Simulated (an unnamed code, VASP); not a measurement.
## Cross-check of TaC (Tantalcarbide) between VASP and the unnamed code

Wanted: the spread between two codes on one cell, functional and k mesh.

Program: the unnamed code. Level of theory: plane waves, with VASP 6.6.1 beside it; relaxation of cell and atoms at PBEsol, spin-orbit coupling. Results are calculated unless marked as measured.

### Step 1. Starting point

Symmetry: Fm-3m, No. 225, cubic system. The conventional cell has a = 4.454 Å, b = 4.454 Å, c = 4.454 Å, α = 90.00°, β = 90.00°, γ = 90.00°. Nearest to Ta lie 6 C at 2.23 Å. Nearest to C lie 6 Ta at 2.23 Å. Farther neighbours are not listed.

### Step 2. The unnamed code: relaxation of cell and atoms, PBEsol, spin-orbit coupling

The unnamed code runs on its fully relativistic PAW (standard-fr) files.

The relaxed volume is the usual yardstick between codes: its relative difference is about their pressure difference at one cell divided by the bulk modulus.

Input file input.yaml:

```yaml
crystal:
  lattice:
    - [0.0, 2.227, 2.227]
    - [2.227, 0.0, 2.227]
    - [2.227, 2.227, 0.0]
  atoms:
    - { symbol: Ta, position: [0.0, 0.0, 0.0] }
    - { symbol: C, position: [0.5, 0.5, 0.5] }
hamiltonian:
  xc: pbesol
  pseudopotentials: { kind: paw_fr }
magnetization:
  noncollinear: true
  spin_orbit: true
kpoints:
  mp_grid: { grid: [8, 8, 8] }
scf:
  occupations: { method: methfessel_paxton, width: 0.1 }
relax:
  f_tol: 0.01
  max_steps: 60
  cell: { stress_tol: 0.05 }
output:
  forces: true
  stress: true
```

Command:

```sh
dft run input.yaml --threads 4 --pin off --max-ram 9216MiB --backend cpu --events-out ev --progress --plain --runs-dir out
```

Numbers of over 12 decimals in the logs are rounded to 6 here.

Output:

```text
Engine: dft, aarch64-unknown-linux-gnu
Pseudopotentials: kind: paw_fr
Pseudopotential: Ta, paw_fr, valence charge 13, recommended cutoff 420 eV (normal), Ta.paw#standard-fr
Pseudopotential: C, paw_fr, valence charge 4, recommended cutoff 420 eV (normal), C.paw#standard-fr
Functional definition: PBEsol
  exchange = pbesol_x
  correlation = pbesol_c
non-collinear run that drives no moment, with spin-orbit: no starting moment large enough to seed its density (crystal.atoms[].spin), no starting occupations that ask for one, no magnetisation constraint and no magnetic field, so the semilocal B_xc is pinned to zero
Crystal: 2 atoms, lattice volume = 22.090 Å³
Basis set: ecut = 420 eV, 411 PW (Γ), exchange–correlation on 48×48×48 points (8 copies of the dense FFT grid, shifted against one another)
Bands: 26, of which v1, the nominal top of the filled ones, is band 17 counted from 1 (16 counted from 0)
Symmetry: 48 space group operations + 48 with time reversal
Magnetic group: BNS 225.117 (UNI 1619), of the structure as read, at distance tolerance 2.8e-5 Å
k-points: 29 of 512
Projection manifold: j_resolved (fully-relativistic pseudo-atomic orbitals)
Non-local potential: Ta, projectors of the file, l = 0: 3, l = 1: 4, l = 2: 4, l = 3: 2
Non-local potential: C, projectors of the file, l = 0: 2, l = 1: 4, l = 2: 2
PAW form: soft (Blöchl's): semilocal exchange-correlation on the pseudo side does not see the compensation charge
PAW frozen core: Ta, regenerated for the run's functional, and the local potential with it (the file was generated under x = pbe(κ = 0.804, μ = 0.219515), c = pbe(β = 0.066725))
PAW frozen core: C, regenerated for the run's functional, and the local potential with it (the file was generated under x = pbe(κ = 0.804, μ = 0.219515), c = pbe(β = 0.066725))
PAW one-centre angular grid: Ta, 590 points (default); XC on 64 Gauss nodes
PAW one-centre angular grid: C, 110 points (default); XC on 64 Gauss nodes
Initial density: superposition of atomic densities (chi_scale 0.1, normalization cell, long waves kept (reshape's long-wave potential 0.00 eV rms))
Initial wavefunctions: pseudopotential atomic-orbital guess
Functional: x = pbesol(κ = 0.804, μ = 0.123457), c = pbesol(β = 0.046)
SCF iter   1: F=—  HF=-10077.395087 eV  |F-HF|=—  |Δ(HF+E_count)|=         —  Δρ=1.01e-1  dr2=3.12e0  dr2_m=0.00e0 (ungated)  ethr=3.10e-3  |M|=0.00e0 ∫|m|=0.00e0 μB  |m|>n=0.0e0 m-floor=0.0e0 τ_xc=0.0e0  β_m=0.30  ⟨swp⟩=5.8  Hψ=1830  notcnv=0  defer=2
preconditioner: auto → none  [insulator: Δε(μ)=0.083 eV  Ē_g=11.051 eV  σ=0.100 eV  W_gap=0.63  n_scr=8 (ndim 8)  ℏωp=23.7 eV  f_vac=0.000  D(μ)=2.06/eV (n_scr^D=26)  ε∞_Penn≈5.6]
SCF iter   2: F=—  HF=-10076.607070 eV  |F-HF|=—  |Δ(HF+E_count)|=   7.88e-1  S|Δr|=    0.00e0  Δρ=2.77e-2  dr2=7.23e-2  dr2_m=0.00e0 (ungated)  ethr=3.10e-3  |M|=0.00e0 ∫|m|=0.00e0 μB  |m|>n=0.0e0 m-floor=0.0e0 τ_xc=0.0e0  β_m=0.31  ⟨swp⟩=2.6  Hψ=746  notcnv=0  defer=78
SCF iter   3: F=—  HF=-10076.619103 eV  |F-HF|=—  |Δ(HF+E_count)|=   1.20e-2  S|Δr|=    0.00e0  Δρ=1.84e-2  dr2=2.79e-2  dr2_m=0.00e0 (ungated)  ethr=4.25e-4  |M|=0.00e0 ∫|m|=0.00e0 μB  |m|>n=0.0e0 m-floor=0.0e0 τ_xc=0.0e0  β_m=0.61  ⟨swp⟩=1.0  Hψ=362  notcnv=0  defer=78
SCF iter   4: F=—  HF=-10076.632322 eV  |F-HF|=—  |Δ(HF+E_count)|=   1.32e-2  S|Δr|=    0.00e0  Δρ=7.26e-4  dr2=4.40e-5  dr2_m=0.00e0 (ungated)  ethr=1.64e-4  |M|=0.00e0 ∫|m|=0.00e0 μB  |m|>n=0.0e0 m-floor=0.0e0 τ_xc=0.0e0  β_m=0.59  ⟨swp⟩=2.9  Hψ=496  notcnv=0  defer=78
SCF iter   5: F=—  HF=-10076.632376 eV  |F-HF|=—  |Δ(HF+E_count)|=   5.39e-5  S|Δr|=    0.00e0  Δρ=3.85e-4  dr2=8.30e-6  dr2_m=0.00e0 (ungated)  ethr=2.59e-7  |M|=0.00e0 ∫|m|=0.00e0 μB  |m|>n=0.0e0 m-floor=0.0e0 τ_xc=0.0e0  β_m=0.80  ⟨swp⟩=2.2  Hψ=594  notcnv=0  defer=78
SCF iter   6: F=—  HF=-10076.632377 eV  |F-HF|=—  |Δ(HF+E_count)|=   7.50e-7  S|Δr|=    0.00e0  Δρ=1.13e-4  dr2=1.17e-6  dr2_m=0.00e0 (ungated)  ethr=4.88e-8  |M|=0.00e0 ∫|m|=0.00e0 μB  |m|>n=0.0e0 m-floor=0.0e0 τ_xc=0.0e0  β_m=0.72  ⟨swp⟩=2.4  Hψ=550  notcnv=0  defer=78
SCF iter   7: F=-10076.632376 eV  HF=-10076.632376 eV  |F-HF|=2.83e-8  |Δ(HF+E_count)|=   6.00e-7  S|Δr|=    0.00e0  Δρ=2.08e-5  dr2=3.91e-8  dr2_m=0.00e0 (ungated)  ethr=5.88e-10  |M|=0.00e0 ∫|m|=0.00e0 μB  |m|>n=0.0e0 m-floor=0.0e0 τ_xc=0.0e0  ⟨swp⟩=3.1  Hψ=1342  notcnv=0
SCF 1 converged in 7 iterations: F = -10076.632376 eV  dr2 = 3.91e-8
  greatest PAW one-centre occupation: 1.000 electrons in one spin orbital (limit 2), on the Ta atom at site 0 (counted from 0), in its partial waves of l = 0
relax step   1: F+E_penalty+E_count = -10076.63237595 eV  Δ(F+E_penalty+E_count) = +0.000e0 eV  max|allowed force component| = 8.875e-30 eV/Å  Δτ_max = 0.0000 Å  P = -3.598 GPa  Ω = 22.090 Å³  (7 SCF iters, dr2 threshold 1.00e-7 eV, accepted)
[...]
relax step   2: F+E_penalty+E_count = -10076.63477747 eV  Δ(F+E_penalty+E_count) = -2.402e-3 eV  max|allowed force component| = 6.089e-30 eV/Å  Δτ_max = 0.0000 Å  P = +2.206 GPa  Ω = 21.719 Å³  energy of the carried Pulay correction = +6.981e-4 eV  (5 SCF iters, dr2 threshold 2.00e-7 eV, accepted)
[...]
relax step   3: F+E_penalty+E_count = -10076.63545215 eV  Δ(F+E_penalty+E_count) = -6.747e-4 eV  max|allowed force component| = 4.174e-30 eV/Å  Δτ_max = 0.0000 Å  P = -0.039 GPa  Ω = 21.859 Å³  energy of the carried Pulay correction = +4.342e-4 eV  (4 SCF iters, dr2 threshold 2.00e-7 eV, accepted)
[...]
relax step   4: F+E_penalty+E_count = -10076.63495771 eV  Δ(F+E_penalty+E_count) = +4.944e-4 eV  max|allowed force component| = 3.747e-30 eV/Å  Δτ_max = 0.0000 Å  P = -0.061 GPa  Ω = 21.859 Å³  stress off target by 6.13e-2 GPa  SCF on the basis re-selected at this cell (its energy is not comparable with the rows above)  (5 SCF iters)
[...]
relax step   5: F+E_penalty+E_count = -10076.63496583 eV  Δ(F+E_penalty+E_count) = -8.119e-6 eV  max|allowed force component| = 5.752e-30 eV/Å  Δτ_max = 0.0000 Å  P = -0.001 GPa  Ω = 21.855 Å³  energy of the carried Pulay correction = +7.378e-6 eV  (3 SCF iters, dr2 threshold 9.39e-9 eV, accepted)
[...]
relax step   6: F+E_penalty+E_count = -10076.63496583 eV  Δ(F+E_penalty+E_count) = -6.494e-10 eV  max|allowed force component| = 5.555e-30 eV/Å  Δτ_max = 0.0000 Å  P = -0.001 GPa  Ω = 21.855 Å³  stress off target by 9.42e-4 GPa  SCF on the basis re-selected at this cell (its energy is not comparable with the rows above)  (4 SCF iters)
basis re-selected at this cell: Δ(F+E_penalty+E_count) = -6.494e-10 eV, ΔP = -0.000 GPa vs the last step (what re-selecting the basis moved, of the pressure what is left beyond the Pulay correction that the steps carried, after the strain that the cell walked since its last selection, with what the two solves' SCF thresholds leave and, on support functions, any second-order correction that the steps lacked; it is no  [...]
SCF converged after 4 iterations
Stability not checked: this state was not tested for a lower state beside it, because cold or Methfessel-Paxton smearing, or corrected tetrahedra, fill the levels in a way that the test cannot read (fill_not_monotonic; see scf.lower_state_search)
Magnetization: |M| = 0.0000 μB,  M = (+0.0000, +0.0000, +0.0000) μB
Absolute magnetization: 0.0000 μB (∫|m|)
  site 0: m = (+0.0000, +0.0000, +0.0000) μB, |m| = 0.0000 μB  (R = 0.92 Å)
  site 1: m = (+0.0000, +0.0000, +0.0000) μB, |m| = 0.0000 μB  (R = 0.92 Å)
Free energy (F): -10076.634966 eV
Harris-Foulkes:  -10076.634966 eV  (|F-HF|=2.55e-11)
Internal energy: -10076.634481 eV  (E = F + TS)
E sigma→0 (E₀):  -10076.634845 eV
Entropy (-TS):   -0.000485 eV (-0.243 meV/atom)
Fermi energy:    20.355727 eV
--- Per-component energies (eV) ---
  E_band       = -64.938638
  E_kinetic    = 457.316874
  E_local      = -547.767864  (includes V_loc(G=0)·N_el)
  E_nonlocal   = 40.482391
  E_hartree    = 186.140237
  E_xc         = -266.204140
  E_vxc        = -265.317329  (∫ρ·V_xc dr)
  E_paw        = -8386.992944  (= ΣΔE_a)
  E_vpaw       = -121.933237  (= ΣTr[D̂ρ^β])
  E_aug_tail   = 0.000128  (compensation charges beyond the density's cutoff)
  E_ewald      = -1559.848634
  E_core_change = 0.239473  (= ΣΔE_core)
  E_smearing   = -0.000485  (= −TS)
  E_closure    = -0.000000  (closes the sum)
  Σ components = -10076.634966   (vs F -10076.634966, Δ=0.00e0)
--- Forces (eV/Å), atoms counted from 1 ---
  atom   1  Ta    -0.00000000     0.00000000    -0.00000000
  atom   2  C      0.00000000    -0.00000000     0.00000000
  max |Σ_I F_I| component: 8.87e-30 eV/Å
--- Stress (GPa, compression-positive) ---
       -0.000942      -0.000000      -0.000000
       -0.000000      -0.000942      -0.000000
       -0.000000      -0.000000      -0.000942
  P = ⅓ Tr σ = -0.0009 GPa (-0.009 kbar)
--- Relaxed structure (4 steps of the walk, 4 accepted, 2 SCFs on fresh bases) ---
  F+E_penalty+E_count = -10076.63496583 eV   max|allowed force component| = 5.555e-30 eV/Å   (the final SCF, on the basis selected at the relaxed cell)
  cell:  # Å, volume = 21.8549 Å³
    - [0, 2.219080, 2.219080]
    - [2.219080, 0, 2.219080]
    - [2.219080, 2.219080, 0]
  atoms:
    - { symbol: Ta, position: [0, 0, 0] }
    - { symbol: C, position: [0.5, 0.5, 0.5] }
```

Wall time 3.1 s (4 threads of Arm Neoverse V2, shared host); peak memory 0.39 GiB.

[end of part 1 of 2]

[Lines on the potential files, build, host, timing and source positions are cut from VASP's logs without a mark.]

[Logs are printed without paths, hosts, clocks, repeated set-up lines and the standing remarks that a program may print on its own settings, such as how far it seeks lower states.]

[Hosts, paths, dates, database ids (printed as entryN), source tags and the programs' standing remarks are cut or masked in the printed files.]
